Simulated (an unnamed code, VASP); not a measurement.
# Cross-check of PH4Cl between VASP and the unnamed code, part 2 of 2

Wanted: the spread between two codes on one cell, functional and k mesh. The cell is taken from a series of runs on this material, whose earlier steps may have relaxed, scaled, displaced or heated it; both programs get it as it stands.

VASP 6.6.1 and the unnamed code.

So far. Step 3 (VASP: single point, PBE): The run ends at a pressure of -0.53 GPa, with forces up to 0.0089 eV/Å.

The structure was built from a prototype and need not be the compound's stable phase.

## Step 5: unnamed code: single point, LDA

Level of this step: the unnamed code beside VASP: Kohn-Sham DFT, plane waves, LDA (unnamed code).

With cell and atoms fixed, the geometry can't cause a difference; cores, projectors, grids and the points listed under the comparison can.

The cell is taken from a series of runs on this material, whose earlier steps may have relaxed, scaled, displaced or heated it; both programs get it as it stands.

input.yaml reads:

```yaml
crystal:
  lattice:
    - [4.3009083819, 0.0, 0.0]
    - [0.0, 4.3009083819, 0.0]
    - [0.0, 0.0, 4.3009083819]
  atoms:
    - { symbol: Cl, position: [0.5, 0.5, 0.5] }
    - { symbol: P, position: [0.0, 0.0, 0.0] }
    - { symbol: H, position: [0.8080874739, 0.1919125261, 0.8080874739] }
    - { symbol: H, position: [0.8080874739, 0.8080874739, 0.1919125261] }
    - { symbol: H, position: [0.1919125261, 0.8080874739, 0.8080874739] }
    - { symbol: H, position: [0.1919125261, 0.1919125261, 0.1919125261] }
kpoints:
  mp_grid: { grid: [5, 5, 5] }
scf:
  occupations: { method: fixed }
hamiltonian:
  xc: lda
  pseudopotentials: { kind: paw }
output:
  optics:
    e_range: [0, 20]
    de: 0.05
    sigma: 0.1
    nscf_kmesh: { grid: [6, 6, 6] }
    bands: auto
```

Run with:

```
dft run input.yaml --threads 2 --pin off --max-ram 5120MiB --backend cpu --events-out ev --progress --plain --runs-dir out
```

Numbers of over 12 decimals in the logs are rounded to 6 here.

The log of the run:

```text
[...]
Crystal: 6 atoms, lattice volume = 79.557 Å³
Basis set: ecut = 420 eV, 1551 PW (Γ)
Bands: 14, of which v1, the nominal top of the filled ones, is band 8 counted from 1 (7 counted from 0)
Symmetry: 24 space group operations
[...]
k-points: 10 of 125 (time reversal used)
[...]
--- Band table (eV; the first three rows and the last of 10) ---
  k-point 0: bands = [... 4 lower, -4.4567, -0.0664, -0.0664, -0.0664, 4.6879, 5.6101, 5.6101, 6.5557, ... 2 higher]
  k-point 1: bands = [... 4 lower, -4.3891, -0.5124, -0.2034, -0.2034, 5.4074, 5.8831, 6.0086, 6.5216, ... 2 higher]
  k-point 2: bands = [... 4 lower, -4.2708, -1.1061, -0.4343, -0.4343, 6.4342, 6.5143, 6.5143, 6.5740, ... 2 higher]
  k-point 9: bands = [... 4 lower, -4.8540, -1.0358, -1.0358, -0.8527, 5.2155, 5.8285, 5.8285, 8.0573, ... 2 higher]
[key lines of the parts left out:]
SCF converged after 9 iterations
Free energy (F): -1833.700490 eV
Fermi energy:    -0.066424 eV
```

Wall time 5.9 s (2 threads of AMD EPYC 9R45 (Zen 5), shared host); peak memory 0.59 GiB.

## Step 6: VASP: single point, LDA

The same cell, functional (in two slightly different forms) and mesh now go to VASP, with its own data sets.

INCAR reads:

```
SYSTEM = PH4Cl
PREC = Accurate
ENCUT = 400
EDIFF = 1E-06
NELM = 120
ISMEAR = 0
SIGMA = 0.01
LREAL = .FALSE.
ALGO = Normal
GGA = PW92
NBANDS = 14
LORBIT = 11
LWAVE = .FALSE.
LCHARG = .FALSE.
ISIF = 2
LASPH = .TRUE.
GGA_COMPAT = .FALSE.
EFERMI = MIDGAP
KPAR = 2
```

POSCAR reads:

```
PH4Cl
1.0
    4.3009083819      0.0000000000      0.0000000000
    0.0000000000      4.3009083819      0.0000000000
    0.0000000000      0.0000000000      4.3009083819
Cl P H
1 1 4
Direct
    0.5000000000      0.5000000000      0.5000000000
    0.0000000000      0.0000000000      0.0000000000
    0.8080874739      0.1919125261      0.8080874739
    0.8080874739      0.8080874739      0.1919125261
    0.1919125261      0.8080874739      0.8080874739
    0.1919125261      0.1919125261      0.1919125261
```

KPOINTS reads:

```
Automatic mesh
0
Gamma
5 5 5
0 0 0
```

PAW data sets: Cl, P and H (LDA family, release 64).

Run with:

```
mpirun -np 2 vasp_std
```

The log of the run:

```text
[banner, memory and clock lines left out]
running    2 mpi-ranks, on    1 nodes
[...]
|                                                                             |
|               ----> ADVICE to this user running VASP <----                  |
|                                                                             |
|     You enforced a specific xc type in the INCAR file but a different       |
|     [... a line on the potential file left out ...]
|     I HOPE YOU KNOW WHAT YOU ARE DOING!                                     |
|                                                                             |

 LDA part: xc-table for (Slater(with rela. corr.)+PW92), standard interpolation
 POSCAR, INCAR and KPOINTS ok, starting setup
[...]
entering main loop
       N       E                     dE             d eps       ncg     rms          rms(c)
DAV:   1     0.465767028728E+02    0.46577E+02   -0.53713E+03   280   0.747E+02
DAV:   2    -0.199989903178E+02   -0.66576E+02   -0.61133E+02   426   0.145E+02
DAV:   3    -0.242908017722E+02   -0.42918E+01   -0.42740E+01   334   0.392E+01
DAV:   4    -0.243360102514E+02   -0.45208E-01   -0.45198E-01   346   0.490E+00
[...]
DAV:  11    -0.234599957218E+02   -0.49518E-05   -0.90374E-06   346   0.239E-02    0.155E-02
DAV:  12    -0.234599965438E+02   -0.82199E-06   -0.10047E-05   346   0.179E-02    0.911E-03
DAV:  13    -0.234599960821E+02    0.46174E-06   -0.83864E-07   146   0.644E-03
   1 F= -.23459996E+02 E0= -.23459996E+02  d E =0.000000E+00
```

OUTCAR, selected parts (step 6):

```text
  Total       -1.2097657     -1.2097657     -1.2097657      0.0000000      0.0000000      0.0000000
  in kB      -24.3630276    -24.3630276    -24.3630276      0.0000000      0.0000000      0.0000000
  external PRESSURE =     -24.3630276 kB  Pullay stress =       0.0000000 kB

 POSITION                                       TOTAL-FORCE (eV/Angst)
 -----------------------------------------------------------------------------------
      2.15045      2.15045      2.15045        -0.000000     -0.000000      0.000000
      0.00000      0.00000      0.00000        -0.000000     -0.000000      0.000000
      3.47551      0.82540      3.47551        -0.145360      0.145360     -0.145360
      3.47551      3.47551      0.82540        -0.145360     -0.145360      0.145360
      0.82540      3.47551      3.47551         0.145360     -0.145360     -0.145360
      0.82540      0.82540      0.82540         0.145360      0.145360      0.145360
 -----------------------------------------------------------------------------------
    total drift:                                0.000000      0.000000     -0.000000

  FREE ENERGIE OF THE ION-ELECTRON SYSTEM (eV)
  ---------------------------------------------------
  free  energy   TOTEN  =       -23.4599960821 eV

  energy  without entropy=      -23.4599960821  energy(sigma->0) =      -23.45999608

[... 2 parts as in an earlier step ...]

[... 1 further part left out ...]
[key lines of the parts left out:]
E-fermi :   1.5783
```

The run ends at a pressure of -2.44 GPa, with forces up to 0.25 eV/Å.

## Step 7: Comparison

What differs besides the data sets and the points named for the pairs above, as far as they apply: VASP's log shows a relativistic correction to its local exchange, the unnamed code's none. Total energies have different zeros and are not compared.

Both answers:

| quantity | unnamed code | VASP | difference |
| --- | --- | --- | --- |
| gap on the k mesh (eV) | 4.699 | 4.708 | -0.009 |

A gap on the mesh is an upper bound, since the band edges may lie between its points.

## Step 8: Outcome

```json
{
  "difference in gap on the k mesh (single point, PBE)": "-0.0029 eV",
  "difference in gap on the k mesh (single point, LDA)": "-0.0087 eV"
}
```

The difference in gap on the k mesh is -0.0087 eV (single point, LDA), within the 0.08 eV picked in this series as the mark of a large difference. Such differences can come from data sets, numerical settings and the points named under the comparisons, not from the functional's error against experiment.

[Lines on the potential files, build, host, timing and source positions are cut from VASP's logs without a mark.]

[Logs are printed without paths, hosts, clocks, repeated set-up lines and the standing remarks that a program may print on its own settings, such as how far it seeks lower states.]

[Hosts, paths, dates, database ids (printed as entryN), source tags and the programs' standing remarks are cut or masked in the printed files.]

[VASP runs that did not converge can be left out without a line of their own.]
